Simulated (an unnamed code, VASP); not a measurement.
## BAs: VASP beside the unnamed code

Wanted: the spread between two codes on one cell, functional and k mesh. The structure shown comes from an earlier run, which isn't shown and may have moved the atoms alone.

Main program and level: unnamed code; plane waves, with VASP 6.6.1 beside it; LDA.

### 1. Set-up

It takes space group F-43m (No. 216, cubic). The conventional cell has a = 4.777 Å, b = 4.777 Å, c = 4.777 Å, α = 90.00°, β = 90.00°, γ = 90.00°. Nearest to B lie 4 As at 2.07 Å. Nearest to As lie 4 B at 2.07 Å. Farther neighbours are not listed.

### 2. The unnamed code: elastic constants, LDA

The unnamed code runs on its PAW soft_1 files.

Elastic constants are differences of stresses under small strains, so they test the stress and the mesh.

File input.yaml:

```yaml
crystal:
  lattice:
    - [0.0, 2.3885, 2.3885]
    - [2.3885, 0.0, 2.3885]
    - [2.3885, 2.3885, 0.0]
  atoms:
    - { symbol: B, position: [0.0, 0.0, 0.0] }
    - { symbol: As, position: [0.25, 0.25, 0.25] }
kpoints:
  mp_grid: { grid: [6, 6, 6] }
hamiltonian:
  xc: lda
  pseudopotentials: { kind: paw, paw: { folder: soft_1 }, xc_functional: pbe }
scf:
  occupations: { method: fixed }
output:
  forces: true
  stress: true
  eigenvalues: true
basis:
  ecutwfc: 260.0
elastic:
  mode: relaxed_ion
  stencil: two_point
```

Launch:

```bash
$ dft run input.yaml --threads 4 --pin off --max-ram 15360MiB --backend cpu --events-out ev --progress --plain --runs-dir out
```

Numbers of over 12 decimals in the logs are rounded to 6 here.

The log of the run:

```text
Warning: basis.ecutwfc = 260 eV is below the records' recommended 420 eV, and the density's cutoff is lower with it unless basis.ecutrho_ratio is high enough to keep the records' density cutoff: compare with a run at a higher cutoff
Engine: dft, aarch64-unknown-linux-gnu
Pseudopotentials: kind: paw
Pseudopotential: B, paw, valence charge 3, recommended cutoff 420 eV (normal), soft_1/B.paw
Pseudopotential: As, paw, valence charge 15, recommended cutoff 420 eV (normal), soft_1/As.paw
Functional definition: SPW92
  exchange = slater_x
  correlation = pw_c
Crystal: 2 atoms, lattice volume = 27.252 Å³
Basis set: ecut = 260 eV, 259 PW (Γ)
Bands: 13, of which v1, the nominal top of the filled ones, is band 9 counted from 1 (8 counted from 0)
Symmetry: 24 space group operations
Space group: F-43m (ITA 216), of the structure as read, at distance tolerance 3.0e-5 Å
k-points: 16 of 216 (time reversal used)
Non-local potential: B, projectors of the file, l = 0: 2, l = 1: 2, l = 2: 1
Non-local potential: As, projectors of the file, l = 0: 2, l = 1: 2, l = 2: 3, l = 3: 1
PAW form: soft (Blöchl's): semilocal exchange-correlation on the pseudo side does not see the compensation charge
PAW frozen core: B, regenerated for the run's functional, and the local potential with it (the file was generated under x = pbe(κ = 0.804, μ = 0.219515), c = pbe(β = 0.066725))
PAW frozen core: As, regenerated for the run's functional, and the local potential with it (the file was generated under x = pbe(κ = 0.804, μ = 0.219515), c = pbe(β = 0.066725))
PAW one-centre angular grid: B, 110 points (default); XC on 64 Gauss nodes
PAW one-centre angular grid: As, 590 points (default); XC on 64 Gauss nodes
Initial density: superposition of atomic densities (chi_scale 0.1, normalization cell, long waves kept (reshape's long-wave potential 0.00 eV rms))
Initial wavefunctions: pseudopotential atomic-orbital guess
Functional: x = slater, c = lda
SCF iter   1: F=—  HF=-4923.620808 eV  |F-HF|=—  |Δ(HF+E_count)|=         —  Δρ=7.44e-2  dr2=1.92e0  ethr=3.10e-3  ⟨swp⟩=4.0  Hψ=911  notcnv=0  defer=18
preconditioner: auto → none  [insulator: Δε(μ)=1.839 eV  Ē_g=12.462 eV  n_scr=8 (ndim 8)  ℏωp=20.1 eV  f_vac=0.000  ε∞_Penn≈3.6]
SCF iter   2: F=—  HF=-4923.017985 eV  |F-HF|=—  |Δ(HF+E_count)|=   6.03e-1  Δρ=2.57e-2  dr2=1.72e-1  ethr=3.10e-3  ⟨swp⟩=2.4  Hψ=470  notcnv=0  defer=16
SCF iter   3: F=—  HF=-4922.969393 eV  |F-HF|=—  |Δ(HF+E_count)|=   4.86e-2  Δρ=1.03e-2  dr2=2.00e-2  ethr=9.58e-4  ⟨swp⟩=2.0  Hψ=294  notcnv=0  defer=25
SCF iter   4: F=—  HF=-4922.965642 eV  |F-HF|=—  |Δ(HF+E_count)|=   3.75e-3  Δρ=4.50e-3  dr2=4.35e-3  ethr=1.11e-4  ⟨swp⟩=2.0  Hψ=270  notcnv=0  defer=26
SCF iter   5: F=—  HF=-4922.964605 eV  |F-HF|=—  |Δ(HF+E_count)|=   1.04e-3  Δρ=9.71e-4  dr2=1.91e-4  ethr=2.42e-5  ⟨swp⟩=2.8  Hψ=303  notcnv=0  defer=28
SCF iter   6: F=—  HF=-4922.964570 eV  |F-HF|=—  |Δ(HF+E_count)|=   3.52e-5  Δρ=1.03e-4  dr2=2.00e-6  ethr=1.06e-6  ⟨swp⟩=2.1  Hψ=268  notcnv=0  defer=2
SCF iter   7: F=—  HF=-4922.964569 eV  |F-HF|=—  |Δ(HF+E_count)|=   7.20e-7  Δρ=6.36e-6  dr2=7.69e-9  ethr=1.11e-8  ⟨swp⟩=2.4  Hψ=278  notcnv=0  defer=1
SCF iter   8: F=—  HF=-4922.964569 eV  |F-HF|=—  |Δ(HF+E_count)|=  8.11e-10  Δρ=2.55e-7  dr2=7.99e-12  ethr=4.27e-11  ⟨swp⟩=2.4  Hψ=348  notcnv=0  defer=1
SCF iter   9: F=—  HF=-4922.964569 eV  |F-HF|=—  |Δ(HF+E_count)|=  7.28e-12  Δρ=2.41e-8  dr2=8.10e-14  ethr=1.00e-12  ⟨swp⟩=4.1  Hψ=1042  notcnv=0
SCF iter  10: F=-4922.964569 eV  HF=-4922.964569 eV  |F-HF|=0.00e0  |Δ(HF+E_count)|=  1.82e-12  Δρ=2.21e-9  dr2=1.17e-15  ethr=1.00e-12  ⟨swp⟩=3.2  Hψ=564  notcnv=0
SCF 1 converged in 10 iterations: F = -4922.964569 eV  dr2 = 1.17e-15
  greatest PAW one-centre occupation: 0.999 electrons in one spin orbital (limit 2), on the As atom at site 1 (counted from 0), in its partial waves of l = 2
Crystal: 2 atoms, lattice volume = 27.198 Å³
Symmetry: 8 space group operations
k-points: 30 of 216 (time reversal used)
Initial density: handed on by an earlier stage of this run
Initial wavefunctions: those handed on with the density
iter 1 solved again at ethr=1.98e-7 eV; its pass at ethr=3.10e-3 eV (dr2=3.56e-5 eV) is discarded
SCF iter   1: F=—  HF=-4922.953509 eV  |F-HF|=—  |Δ(HF+E_count)|=         —  Δρ=3.27e-4  dr2=3.58e-5  ethr=1.98e-7  ⟨swp⟩=2.3  Hψ=2185  notcnv=0  defer=35
preconditioner: auto → none  [insulator: Δε(μ)=1.229 eV  Ē_g=12.393 eV  n_scr=8 (ndim 8)  ℏωp=20.1 eV  f_vac=0.001  ε∞_Penn≈3.6]
SCF iter   2: F=—  HF=-4922.953488 eV  |F-HF|=—  |Δ(HF+E_count)|=   2.14e-5  Δρ=1.31e-4  dr2=5.17e-6  ethr=1.98e-7  ⟨swp⟩=2.0  Hψ=656  notcnv=0  defer=12
SCF iter   3: F=—  HF=-4922.953486 eV  |F-HF|=—  |Δ(HF+E_count)|=   1.57e-6  Δρ=5.09e-5  dr2=4.40e-7  ethr=2.87e-8  ⟨swp⟩=2.0  Hψ=481  notcnv=0
[...]
relax step   2: F+E_penalty+E_count = -4922.95722591 eV  Δ(F+E_penalty+E_count) = -5.478e-6 eV  max|allowed force component| = 4.548e-3 eV/Å  Δτ_max = 0.0003 Å  (6 SCF iters, accepted)
[...]
relax step   3: F+E_penalty+E_count = -4922.95722652 eV  Δ(F+E_penalty+E_count) = -6.163e-7 eV  max|allowed force component| = 2.568e-8 eV/Å  Δτ_max = 0.0001 Å  (5 SCF iters, accepted)
[...]
relax step   1: F+E_penalty+E_count = -4922.95722041 eV  Δ(F+E_penalty+E_count) = +0.000e0 eV  max|allowed force component| = 1.430e-2 eV/Å  Δτ_max = 0.0000 Å  (9 SCF iters, accepted)
[...]
relax step   2: F+E_penalty+E_count = -4922.95722651 eV  Δ(F+E_penalty+E_count) = -6.094e-6 eV  max|allowed force component| = 5.283e-8 eV/Å  Δτ_max = 0.0004 Å  (7 SCF iters, accepted)
iter 1 solved again at ethr=1.00e-12 eV; its pass at ethr=3.10e-3 eV (dr2=4.68e-15 eV) is discarded
SCF iter   1: F=—  HF=-4922.957227 eV  |F-HF|=—  |Δ(HF+E_count)|=         —  Δρ=3.71e-9  dr2=2.02e-15  ethr=1.00e-12  ⟨swp⟩=1.0  Hψ=2986  notcnv=0  defer=1
SCF iter   2: F=-4922.957227 eV  HF=-4922.957227 eV  |F-HF|=2.73e-12  |Δ(HF+E_count)|=  9.09e-13  Δρ=1.59e-9  dr2=2.21e-16  ethr=1.00e-12  ⟨swp⟩=3.7  Hψ=1677  notcnv=0
SCF 10 converged in 2 iterations: F = -4922.957227 eV  dr2 = 2.21e-16
SCF converged after 10 iterations
Free energy (F): -4922.964569 eV
Harris-Foulkes:  -4922.964569 eV  (|F-HF|=0.00e0)
Internal energy: -4922.964569 eV  (E = F + TS)
E sigma→0 (E₀):  -4922.964569 eV
Fermi energy:    10.429894 eV
--- Per-component energies (eV) ---
  E_band       = -229.637523
  E_kinetic    = 146.953532
  E_local      = -1964.353768  (includes V_loc(G=0)·N_el)
  E_nonlocal   = -372.051816
  E_hartree    = 1105.988145
  E_xc         = -102.926996
  E_vxc        = -112.661808  (∫ρ·V_xc dr)
  E_paw        = -2012.919933  (= ΣΔE_a)
  E_vpaw       = -139.500154  (= ΣTr[D̂ρ^β])
  E_aug_tail   = 0.000201  (compensation charges beyond the density's cutoff)
  E_ewald      = -1725.774997
  E_core_change = 2.121063  (= ΣΔE_core)
  E_smearing   = -0.000000  (= −TS)
  E_closure    = -0.000000  (closes the sum)
  Σ components = -4922.964569   (vs F -4922.964569, Δ=0.00e0)
--- Forces (eV/Å), atoms counted from 1 ---
  atom   1  B      0.00000000    -0.00000000     0.00000000
  atom   2  As     0.00000000    -0.00000000    -0.00000000
  max |Σ_I F_I| component: 6.04e-16 eV/Å
--- Stress (GPa, compression-positive) ---
       -4.428371      -0.000000      -0.000000
       -0.000000      -4.428371       0.000000
       -0.000000       0.000000      -4.428371
  P = ⅓ Tr σ = -4.4284 GPa (-44.284 kbar)
--- Band table (eV; the first three rows and the last of 16) ---
  k-point 0: bands = [... 5 lower, -4.9915, 10.4299, 10.4299, 10.4299, 13.6695, 13.6695, 13.6695, 15.0171]
  k-point 1: bands = [... 5 lower, -4.5457, 7.4589, 9.7298, 9.7298, 13.6652, 14.5499, 14.5499, 16.9900]
  k-point 2: bands = [... 5 lower, -3.2833, 3.6962, 8.9016, 8.9016, 13.2701, 15.2461, 15.2461, 18.9903]
  k-point 15: bands = [... 5 lower, -0.7639, 2.3289, 5.2604, 5.4610, 14.2051, 14.3318, 19.0872, 19.2240]
--- Elastic constants: 2 strain directions × 2 members + reference (group order 24) ---
  dense FFT box of the reference and of every strained cell: 18×18×18
  strains applied: 11, 23; error gains: componentwise 1.00 (the most a stress slope's error grows in a printed constant), spectral 1.73 (1 for all six strains in a standard setting)
  C = ∂σ_k/∂η_j (tension-positive GPa; Voigt order 11 22 33 23 13 12):
       337.868    121.877    121.877     -0.000      0.000      0.000
       121.877    337.868    121.877     -0.000      0.000      0.000
       121.877    121.877    337.868     -0.000      0.000      0.000
        -0.000     -0.000     -0.000    185.549     -0.000     -0.000
         0.000      0.000      0.000      0.000    185.549     -0.000
        -0.000      0.000      0.000     -0.000     -0.000    185.549
  reference stress σ⁰ (GPa):      4.428      4.428      4.428     -0.000      0.000      0.000
  C* (energy form; C + prestress term) asymmetry max|C*_kj − C*_jk| = 5.684e-14 GPa — a small one proves nothing (zero by symmetry where the batch's group is 432, −43m or m−3m); a large one is finite-difference/SCF noise where every solve meets its electron count
  moduli (Voigt/Reuss/Hill, GPa): K = 193.87/193.87/193.87   G = 154.53/144.14/149.34   E = 356.48   ν = 0.194
  mechanically stable: yes (min eigenvalue of sym C = 185.55 GPa)
  strain η (Voigt 11):  stress-route row diagonal C_11 = 337.87 GPa, energy-path curvature d²(F+E_count+ΔE)/dδ²/Ω₀ = 954.49 GPa
         δ    σ_11 (GPa)             F (eV)   n_scf  n_hpsi   n_pw
    -2.000e-3       3.4921       -4922.9534857       7    6286    269   relax 0 steps, max|allowed force component| 5.20e-18 eV/Å
     2.000e-3       4.8436       -4922.9574631       7    6495    274   relax 0 steps, max|allowed force component| 7.81e-18 eV/Å
  strain η (Voigt 23):  stress-route row diagonal C_44 = 185.55 GPa, energy-path curvature d²(F+E_count+ΔE)/dδ²/Ω₀ = 946.24 GPa
         δ    σ_23 (GPa)             F (eV)   n_scf  n_hpsi   n_pw
    -2.000e-3      -0.3711       -4922.9572265       2    5015    274   relax 3 steps, max|allowed force component| 2.57e-8 eV/Å
     2.000e-3       0.3711       -4922.9572265       2    4967    274   relax 2 steps, max|allowed force component| 5.28e-8 eV/Å
```

Wall time 1.9 s (4 threads of Arm Neoverse V2, shared host); peak memory 0.28 GiB.

(Part 1 of 2 ends here.)

[Lines on the potential files, build, host, timing and source positions are cut from VASP's logs without a mark.]

[Logs are printed without paths, hosts, clocks, repeated set-up lines and the standing remarks that a program may print on its own settings, such as how far it seeks lower states.]

[Hosts, paths, dates, database ids (printed as entryN), source tags and the programs' standing remarks are cut or masked in the printed files.]

[VASP runs that did not converge can be left out without a line of their own.]
